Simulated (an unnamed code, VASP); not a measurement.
# Te2Pt (Moncheite): VASP beside the unnamed code

One calculation is typed for both programs; each brings its own data sets. How far apart do they land? The cell is taken from a series of runs on this material, whose earlier steps may have relaxed, scaled, displaced or heated it; both programs get it as it stands.

Method: plane waves, with VASP 6.6.1 beside it; LDA, in the unnamed code.

## 1. Set-up

Symmetry: P-3m1, No. 164, trigonal system. Conventional cell: a = 4.007 Å, b = 4.007 Å, c = 5.144 Å, α = 90.00°, β = 90.00°, γ = 120.00°. Nearest to Te lie 3 Pt at 2.68 Å. Nearest to Pt lie 6 Te at 2.68 Å. Farther neighbours and most contacts between anions are not listed.

## 2. VASP: relaxation of cell and atoms, LDA

The relaxed volume is the usual yardstick between codes: in a stiff, nearly cubic crystal its relative difference is about their pressure difference at one cell divided by the bulk modulus.

Lines of VASP's logs that name or quote its potential files are left out.

The input, INCAR:

```
SYSTEM = Te2Pt
PREC = Accurate
ENCUT = 500
EDIFF = 1E-07
NELM = 120
ISMEAR = 0
SIGMA = 0.1
LREAL = .FALSE.
ALGO = Normal
GGA = PW92
NBANDS = 17
LASPH = .TRUE.
LORBIT = 11
LWAVE = .FALSE.
LCHARG = .FALSE.
ISIF = 3
IBRION = 2
NSW = 80
EDIFFG = -0.005
GGA_COMPAT = .FALSE.
NELMIN = 4
KPAR = 2
```

The input, POSCAR:

```
Te2Pt
1.0
    4.0073150000      0.0000000000      0.0000000000
   -2.0036570000      3.4704360000      0.0000000000
    0.0000000000      0.0000000000      5.1444250000
Te Pt
2 1
Direct
    0.3333333333      0.6666666667      0.2642165062
    0.6666666667      0.3333333333      0.7357834938
    0.0000000000      0.0000000000      0.0000000000
```

The input, KPOINTS:

```
Automatic mesh
0
Gamma
6 6 4
0 0 0
```

The projector-augmented-wave data sets are Te and Pt (LDA family, release 64).

Started as:

```console
mpirun -np 2 vasp_std
```

Numbers of over 12 decimals in the logs are rounded to 6 here.

The program printed:

```text
[banner, memory and clock lines left out]
running    2 mpi-ranks, on    1 nodes
 distrk:  each k-point on    1 cores,    2 groups
 distr:  one band on    1 cores,    1 groups

 POSCAR found type information on POSCAR TePt
 POSCAR found :  2 types and       3 ions
|                                                                             |
|               ----> ADVICE to this user running VASP <----                  |
|                                                                             |
|     You enforced a specific xc type in the INCAR file but a different       |
|     [... a line on the potential file left out ...]
|     I HOPE YOU KNOW WHAT YOU ARE DOING!                                     |
|                                                                             |

 LDA part: xc-table for (Slater(with rela. corr.)+PW92), standard interpolation
 POSCAR, INCAR and KPOINTS ok, starting setup
 FFT: planning ... GRIDC
 FFT: planning ... GRID_SOFT
 FFT: planning ... GRID
 WAVECAR not read
 entering main loop
       N       E                     dE             d eps       ncg     rms          rms(c)
DAV:   1     0.101993380903E+03    0.10199E+03   -0.89579E+03   816   0.106E+03
DAV:   2    -0.124120836864E+02   -0.11441E+03   -0.11116E+03  1061   0.198E+02
DAV:   3    -0.167674728991E+02   -0.43554E+01   -0.43265E+01   978   0.407E+01
DAV:   4    -0.168225169413E+02   -0.55044E-01   -0.55033E-01  1095   0.502E+00
DAV:   5    -0.168235363274E+02   -0.10194E-02   -0.10194E-02  1031   0.586E-01    0.138E+01
DAV:   6    -0.165110705667E+02    0.31247E+00   -0.20536E+00   858   0.121E+01    0.861E+00
DAV:   7    -0.164105806852E+02    0.10049E+00   -0.54042E-01   849   0.704E+00    0.372E+00
DAV:   8    -0.163733264105E+02    0.37254E-01   -0.85958E-02   859   0.249E+00    0.932E-01
DAV:   9    -0.163722100377E+02    0.11164E-02   -0.74930E-03   917   0.649E-01    0.455E-01
DAV:  10    -0.163720819860E+02    0.12805E-03   -0.93965E-04   945   0.205E-01    0.767E-02
DAV:  11    -0.163720620485E+02    0.19938E-04   -0.13151E-04   888   0.737E-02    0.313E-02
DAV:  12    -0.163720629396E+02   -0.89114E-06   -0.78940E-06  1001   0.183E-02    0.255E-02
DAV:  13    -0.163720625884E+02    0.35128E-06   -0.10419E-06   908   0.680E-03    0.747E-03
DAV:  14    -0.163720622725E+02    0.31582E-06   -0.11005E-06   868   0.856E-03    0.199E-03
DAV:  15    -0.163720622738E+02   -0.12858E-08   -0.57649E-08   432   0.154E-03
   1 F= -.16372062E+02 E0= -.16369542E+02  d E =-.163721E+02
[...]
2 F= -.16372766E+02 E0= -.16370374E+02  d E =-.703680E-03
[...]
3 F= -.16372936E+02 E0= -.16370502E+02  d E =-.873597E-03
[...]
4 F= -.16373574E+02 E0= -.16371253E+02  d E =-.638069E-03
[...]
5 F= -.16373575E+02 E0= -.16371249E+02  d E =-.639091E-03
[...]
6 F= -.16373580E+02 E0= -.16371251E+02  d E =-.532134E-05
[...]
7 F= -.16373581E+02 E0= -.16371251E+02  d E =-.573755E-05
 curvature:  -0.68 expect dE=-0.651E-05 dE for cont linesearch -0.138E-09
 trial: gam= 1.04384 g(F)=  0.496E-05 g(S)=  0.455E-05 ort =-0.444E-07 (trialstep = 0.486E+00)
 search vector abs. value=  0.201E-04
 bond charge predicted
       N       E                     dE             d eps       ncg     rms          rms(c)
DAV:   1    -0.163735866738E+02   -0.59675E-05   -0.28700E-04   864   0.105E-01    0.151E-02
DAV:   2    -0.163735848781E+02    0.17957E-05   -0.90489E-06   869   0.196E-02    0.686E-03
DAV:   3    -0.163735843801E+02    0.49792E-06   -0.76181E-07  1009   0.633E-03    0.376E-03
DAV:   4    -0.163735842241E+02    0.15609E-06   -0.34059E-07   807   0.411E-03    0.201E-03
DAV:   5    -0.163735842158E+02    0.82546E-08   -0.58092E-08   412   0.200E-03
   8 F= -.16373584E+02 E0= -.16371256E+02  d E =-.351677E-05
 trial-energy change:   -0.000004  1 .order   -0.000003   -0.000005   -0.000002
 step:   0.8451(harm=  0.8451)  dis= 0.00036  next Energy=   -16.373585 (dE=-0.400E-05)
 reached required accuracy - stopping structural energy minimisation
```

Hardware: 2 MPI ranks of AMD EPYC 7R13 (Zen 3), shared host.

From OUTCAR (step 2):

```text
ion  position               nearest neighbor table
   1  0.333  0.667  0.264-   3 2.68   3 2.68   3 2.68   2 3.35   2 3.35   2 3.35   2 3.57   2 3.57
                             2 3.57
   2  0.667  0.333  0.736-   3 2.68   3 2.68   3 2.68   1 3.35   1 3.35   1 3.35   1 3.57   1 3.57
                             1 3.57
   3  0.000  0.000  0.000-   1 2.68   2 2.68   2 2.68   1 2.68   2 2.68   1 2.68

  LATTYP: Found a hexagonal cell.
 ALAT       =     4.0073150000
 C/A-ratio  =     1.2837585765

 Subroutine GETGRP returns: Found 12 space group operations
 (whereof 12 operations were pure point group operations)

The static configuration has the point symmetry D_3d.

 Found     24 irreducible k-points:

   k-points           NKPTS =     24   k-points in BZ     NKDIM =     24   number of bands    NBANDS=     17

   dimension x,y,z NGX =    30 NGY =   30 NGZ =   40
   dimension x,y,z NGXF=    60 NGYF=   60 NGZF=   80

   ENCUT  =  500.0 eV  36.75 Ry    6.06 a.u.   7.31  7.31  9.38*2*pi/ulx,y,z

   NELECT =      22.0000    total number of electrons

 k-points in reciprocal lattice and weights: Automatic mesh
   0.00000000  0.00000000  0.00000000       0.007
   0.16666667  0.00000000  0.00000000       0.042
   0.33333333  0.00000000  0.00000000       0.042
   0.50000000  0.00000000  0.00000000       0.021
   0.16666667  0.16666667  0.00000000       0.042
   0.33333333  0.16666667  0.00000000       0.083
   0.33333333  0.33333333  0.00000000       0.014
   0.00000000  0.00000000  0.25000000       0.014
   0.16666667  0.00000000  0.25000000       0.042
[...]
0.33333333  0.16666667  0.50000000       0.083
   0.33333333  0.33333333  0.50000000       0.014

 average (electrostatic) potential at core
       1 -87.0359       2 -87.0359       3 -65.9388

 E-fermi :   8.9519

 k-point     1 :       0.0000    0.0000    0.0000
  band No.  band energies     occupation
    ...
      6       5.0892      2.00000
      7       5.0892      2.00000
      8       6.2166      2.00000
      9       8.4471      2.00000
     10       8.4471      2.00000
     11       9.8523      0.00000
     12       9.8523      0.00000
     13      10.5487      0.00000
     14      11.4729      0.00000
     15      13.2260      0.00000
    ...

 k-point     2 :       0.1667    0.0000    0.0000
  band No.  band energies     occupation
    ...
      7       4.9636      2.00000
      8       5.8104      2.00000
      9       7.0609      2.00000
     10       7.6332      2.00000
     11       8.6222      2.00000
     12      10.5144      0.00000
     13      10.8126      0.00000
     14      12.8009      0.00000
     15      13.7715      0.00000
     16      15.3757      0.00000
    ...

 k-point     3 :       0.3333    0.0000    0.0000
  band No.  band energies     occupation
    ...
      7       4.8817      2.00000
      8       5.3600      2.00000
      9       6.3166      2.00000
     10       6.4195      2.00000
     11       7.0215      2.00000
     12       9.8044      0.00000
     13      11.2988      0.00000
     14      12.7336      0.00000
     15      14.5365      0.00000
     16      15.0482      0.00000
    ...

  Total       -0.0016366     -0.0016366     -0.0015630     -0.0000000      0.0000000     -0.0000000
  in kB       -0.0366604     -0.0366604     -0.0350127     -0.0000000      0.0000000     -0.0000000
  external PRESSURE =      -0.0361112 kB  Pullay stress =       0.0000000 kB

  energy-cutoff  :      500.00
  volume of cell :       71.52
      direct lattice vectors                 reciprocal lattice vectors
     4.015409870  0.000000001  0.000000000     0.249040579  0.143783634  0.000000000
    -2.007704433  3.477446359 -0.000000000    -0.000000000  0.287567340  0.000000000
    -0.000000000 -0.000000000  5.122298376    -0.000000000  0.000000000  0.195224863

 POSITION                                       TOTAL-FORCE (eV/Angst)
 -----------------------------------------------------------------------------------
      0.00000      2.31830      1.34505         0.000000      0.000000     -0.004641
      2.00771      1.15915      3.77725        -0.000000     -0.000000      0.004641
      0.00000      0.00000      0.00000        -0.000000     -0.000000      0.000000
 -----------------------------------------------------------------------------------
    total drift:                                0.000000     -0.000000     -0.000000

  FREE ENERGIE OF THE ION-ELECTRON SYSTEM (eV)
  ---------------------------------------------------
  free  energy   TOTEN  =       -16.3735842158 eV

  energy  without entropy=      -16.3689268777  energy(sigma->0) =      -16.37125555

 reached required accuracy - stopping structural energy minimisation

 total charge
# of ion       s       p       d       tot
------------------------------------------
    1        1.403   1.876   0.080   3.359
    2        1.403   1.876   0.080   3.359
    3        0.683   0.651   8.121   9.455
--------------------------------------------------
tot          3.489   4.403   8.282  16.174

[... 3 further parts left out ...]
```

The k-mesh is coarse for a metal. The run keeps the 12 symmetry operations of its start, so it cannot find a distortion of lower symmetry.

## 3. The unnamed code: relaxation of cell and atoms, LDA

The unnamed code runs on its PAW soft_1 files.

The same cell, functional (in two slightly different forms), mesh and smearing now go to the unnamed code.

The input, input.yaml:

```yaml
crystal:
  lattice:
    - [4.0073147086, 0.0, 0.0]
    - [-2.0036573543, 3.4704363386, 0.0]
    - [0.0, 0.0, 5.1444253155]
  atoms:
    - { symbol: Te, position: [0.3333333333, 0.6666666667, 0.2642164799] }
    - { symbol: Te, position: [0.6666666667, 0.3333333333, 0.7357835201] }
    - { symbol: Pt, position: [0.0, 0.0, 0.0] }
kpoints:
  mp_grid: { grid: [6, 6, 4] }
hamiltonian:
  xc: lda
  pseudopotentials: { kind: paw, paw: { folder: soft_1 }, xc_functional: pbe }
scf:
  occupations: { method: gaussian, width: 0.1 }
output:
  forces: true
  stress: true
  eigenvalues: true
  write_density: true
  write_potential: true
  elf: true
  volumetric_format: npy
basis:
  ecutwfc: 260.0
relax:
  adjacent_minimum: "off"
  f_tol: 0.005
  max_steps: 80
  cell: { stress_tol: 0.05 }
```

Started as:

```console
dft run input.yaml --threads 4 --pin off --max-ram 8192MiB --backend cpu --events-out ev --progress --plain --runs-dir out
```

The program printed:

```text
Warning: basis.ecutwfc = 260 eV is below the records' recommended 420 eV, and the density's cutoff is lower with it unless basis.ecutrho_ratio is high enough to keep the records' density cutoff: compare with a run at a higher cutoff
Engine: dft, x86_64-unknown-linux-gnu
Pseudopotentials: kind: paw
Pseudopotential: Te, paw, valence charge 16, recommended cutoff 420 eV (normal), soft_1/Te.paw
Pseudopotential: Pt, paw, valence charge 18, recommended cutoff 420 eV (normal), soft_1/Pt.paw
Functional definition: SPW92
  exchange = slater_x
  correlation = pw_c
Crystal: 3 atoms, lattice volume = 71.544 Å³
Basis set: ecut = 260 eV, 685 PW (Γ)
Bands: 30, of which v1, the nominal top of the filled ones, is band 25 counted from 1 (24 counted from 0)
Symmetry: 12 space group operations
Space group: P-3m1 (ITA 164), of the structure as read, at distance tolerance 4.2e-5 Å
k-points: 24 of 144
Non-local potential: Te, projectors of the file, l = 0: 2, l = 1: 2, l = 2: 2, l = 3: 1
Non-local potential: Pt, projectors of the file, l = 0: 3, l = 1: 2, l = 2: 2, l = 3: 1
PAW form: soft (Blöchl's): semilocal exchange-correlation on the pseudo side does not see the compensation charge
PAW frozen core: Te, regenerated for the run's functional, and the local potential with it (the file was generated under x = pbe(κ = 0.804, μ = 0.219515), c = pbe(β = 0.066725))
PAW frozen core: Pt, regenerated for the run's functional, and the local potential with it (the file was generated under x = pbe(κ = 0.804, μ = 0.219515), c = pbe(β = 0.066725))
PAW one-centre angular grid: Te, 590 points (default); XC on 64 Gauss nodes
PAW one-centre angular grid: Pt, 590 points (default); XC on 64 Gauss nodes
Initial density: superposition of atomic densities (chi_scale 0.1, normalization cell, long waves kept (reshape's long-wave potential 0.00 eV rms))
Initial wavefunctions: pseudopotential atomic-orbital guess
Functional: x = slater, c = lda
SCF iter   1: F=—  HF=-25901.565190 eV  |F-HF|=—  |Δ(HF+E_count)|=         —  Δρ=8.28e-2  dr2=6.50e0  ethr=3.10e-3  ⟨swp⟩=7.2  Hψ=3201  notcnv=0
preconditioner: auto → Resta (q_TF=auto, 2.570 Å⁻¹)  ε∞=6.3  [insulator: Δε(μ)=0.130 eV  Ē_g=8.931 eV  σ=0.100 eV  W_gap=0.56  n_scr=22 (ndim 8)  ℏωp=20.6 eV  f_vac=0.002  D(μ)=1.01/eV (n_scr^D=2)  ε∞_Penn≈6.3]
SCF iter   2: F=—  HF=-25900.548446 eV  |F-HF|=—  |Δ(HF+E_count)|=    1.02e0  Δρ=3.69e-2  dr2=1.40e0  ethr=3.10e-3  ⟨swp⟩=2.0  Hψ=1184  notcnv=0  defer=12
SCF iter   3: F=—  HF=-25900.309192 eV  |F-HF|=—  |Δ(HF+E_count)|=   2.39e-1  Δρ=4.89e-3  dr2=1.51e-2  ethr=2.81e-3  ⟨swp⟩=2.0  Hψ=979  notcnv=0  defer=12
SCF iter   4: F=—  HF=-25900.307244 eV  |F-HF|=—  |Δ(HF+E_count)|=   1.95e-3  Δρ=5.93e-4  dr2=3.85e-4  ethr=3.01e-5  ⟨swp⟩=2.0  Hψ=1293  notcnv=0  defer=11
[...]
iter 6 did not close the SCF: its close was put off for the readings that it lacked (scf_convergence_deferred on its scf_iter line)
SCF iter   6: F=-25900.318158 eV  HF=-25900.318158 eV  |F-HF|=3.64e-12  |Δ(HF+E_count)|=  1.09e-11  Δρ=2.82e-8  dr2=1.98e-12  ethr=1.00e-12  ⟨swp⟩=1.0  Hψ=720  notcnv=0
iter 7 did not close the SCF: its close was put off for the readings that it lacked (scf_convergence_deferred on its scf_iter line)
SCF iter   7: F=-25900.318158 eV  HF=-25900.318158 eV  |F-HF|=7.28e-12  |Δ(HF+E_count)|=  7.28e-12  Δρ=9.60e-9  dr2=5.61e-14  ethr=1.00e-12  ⟨swp⟩=1.0  Hψ=720  notcnv=0
iter 8 did not close the SCF: its close was put off for the readings that it lacked (scf_convergence_deferred on its scf_iter line)
SCF iter   8: F=-25900.318158 eV  HF=-25900.318158 eV  |F-HF|=7.28e-12  |Δ(HF+E_count)|=  1.09e-11  Δρ=2.46e-9  dr2=6.73e-15  ethr=1.00e-12  ⟨swp⟩=1.0  Hψ=720  notcnv=0
SCF iter   9: F=-25900.318158 eV  HF=-25900.318158 eV  |F-HF|=7.28e-12  |Δ(HF+E_count)|=  7.28e-12  Δρ=7.96e-10  dr2=8.08e-16  ethr=1.00e-12  ⟨swp⟩=3.5  Hψ=2339  notcnv=0
SCF 27 converged in 9 iterations: F = -25900.318158 eV  dr2 = 8.08e-16
relax step  27: F+E_penalty+E_count = -25900.31815778 eV  Δ(F+E_penalty+E_count) = -3.124e-3 eV  max|allowed force component| = 1.274e-4 eV/Å  Δτ_max = 0.0000 Å  P = -0.013 GPa  Ω = 71.282 Å³  stress off target by 4.44e-2 GPa  SCF on the basis re-selected at this cell (its energy is not comparable with the rows above)  (9 SCF iters)
basis re-selected at this cell: Δ(F+E_penalty+E_count) = -3.124e-3 eV, ΔP = -0.003 GPa vs the last step (what re-selecting the basis moved, of the pressure what is left beyond the Pulay correction that the steps carried, after the strain that the cell walked since its last selection, with what the two solves' SCF thresholds leave and, on support functions, any second-order correction that the steps lacked; it is no m [...]
SCF converged after 9 iterations
Free energy (F): -25900.318158 eV
Harris-Foulkes:  -25900.318158 eV  (|F-HF|=7.28e-12)
Internal energy: -25900.313188 eV  (E = F + TS)
E sigma→0 (E₀):  -25900.315673 eV
Entropy (-TS):   -0.004970 eV (-1.657 meV/atom)
Fermi energy:    14.027096 eV
--- Per-component energies (eV) ---
  E_band       = -695.157978
  E_kinetic    = 958.626575
  E_local      = -5040.337191  (includes V_loc(G=0)·N_el)
  E_nonlocal   = 343.184205
  E_hartree    = 2322.481789
  E_xc         = -479.556568
  E_vxc        = -482.074173  (∫ρ·V_xc dr)
  E_paw        = -18241.132817  (= ΣΔE_a)
  E_vpaw       = -1119.532811  (= ΣTr[D̂ρ^β])
  E_aug_tail   = 0.011839  (compensation charges beyond the density's cutoff)
  E_ewald      = -5765.412212
  E_core_change = 1.821192  (= ΣΔE_core)
  E_smearing   = -0.004970  (= −TS)
  E_closure    = -0.000000  (closes the sum)
  Σ components = -25900.318158   (vs F -25900.318158, Δ=0.00e0)
--- Forces (eV/Å), atoms counted from 1 ---
  atom   1  Te    -0.00000000    -0.00000000     0.00012736
  atom   2  Te     0.00000000     0.00000000    -0.00012736
  atom   3  Pt     0.00000000     0.00000000     0.00000000
  max |Σ_I F_I| component: 4.63e-18 eV/Å
--- Stress (GPa, compression-positive) ---
        0.002399       0.000000      -0.000000
        0.000000       0.002399      -0.000000
       -0.000000      -0.000000      -0.044424
  P = ⅓ Tr σ = -0.0132 GPa (-0.132 kbar)
--- Band table (eV; the first three rows and the last of 24) ---
  k-point 0: bands = [... 21 lower, 11.2554, 13.5379, 13.5379, 14.8770, 14.8770, 15.6138, 16.5789, 18.2186, ... 1 higher]
  k-point 1: bands = [... 21 lower, 11.3765, 13.0639, 13.0639, 14.1697, 15.6257, 15.6257, 17.1558, 19.2121, ... 1 higher]
  k-point 2: bands = [... 21 lower, 11.6535, 12.6007, 12.7246, 12.7246, 16.3408, 16.3408, 18.2142, 19.1449, ... 1 higher]
  k-point 23: bands = [... 21 lower, 9.9194, 10.4791, 11.2593, 11.2593, 16.6740, 16.6740, 19.9739, 20.9007, ... 1 higher]
--- Relaxed structure (15 steps of the walk, 13 accepted, 12 SCFs on fresh bases) ---
  F+E_penalty+E_count = -25900.31815778 eV   max|allowed force component| = 1.274e-4 eV/Å   (the final SCF, on the basis selected at the relaxed cell)
  cell:  # Å, volume = 71.2821 Å³
    - [4.014325, 0, 0]
    - [-2.007163, 3.476508, 0]
    - [0, 0, 5.107692]
  atoms:
    - { symbol: Te, position: [0.333333, 0.666667, 0.264751] }
    - { symbol: Te, position: [0.666667, 0.333333, 0.735249] }
    - { symbol: Pt, position: [0, 0, 0.0] }
```

The job ended after 42 s (4 threads of Intel Xeon at 2.50GHz (Skylake/Cascade Lake), shared host; peak memory 0.37 GiB).

The column dr2 measures how far the density is from self-consistency, as an energy; F and HF (Harris–Foulkes) agree once it is small.

## 4. Side by side

Known differences besides the potentials themselves: the data sets hold 50 valence electrons in the unnamed code (on its PAW soft_1 files) and 22 in VASP; the cutoff is 260 eV in the unnamed code and 500 eV in VASP; VASP's log shows a relativistic correction to its local exchange, the unnamed code's none; the unnamed code adds a Pulay correction to the stress that steers its cell, VASP none; the unnamed code's log warns that its cutoff lies below the recommended one. Total energies have different zeros and are not compared.

Compared:

```tsv
quantity	unnamed code	VASP	difference
volume (Å³)	71.28	71.52	-0.34 %
edge a after relaxation, in the typed setting (Å)	4.014	4.015	-0.03 %
edge c after relaxation, in the typed setting (Å)	5.108	5.122	-0.29 %
```

[end of part 1 of 2]

[Lines on the potential files, build, host, timing and source positions are cut from VASP's logs without a mark.]

[Logs are printed without paths, hosts, clocks, repeated set-up lines and the standing remarks that a program may print on its own settings, such as how far it seeks lower states.]

[Hosts, paths, dates, database ids (printed as entryN), source tags and the programs' standing remarks are cut or masked in the printed files.]

[VASP runs that did not converge can be left out without a line of their own.]
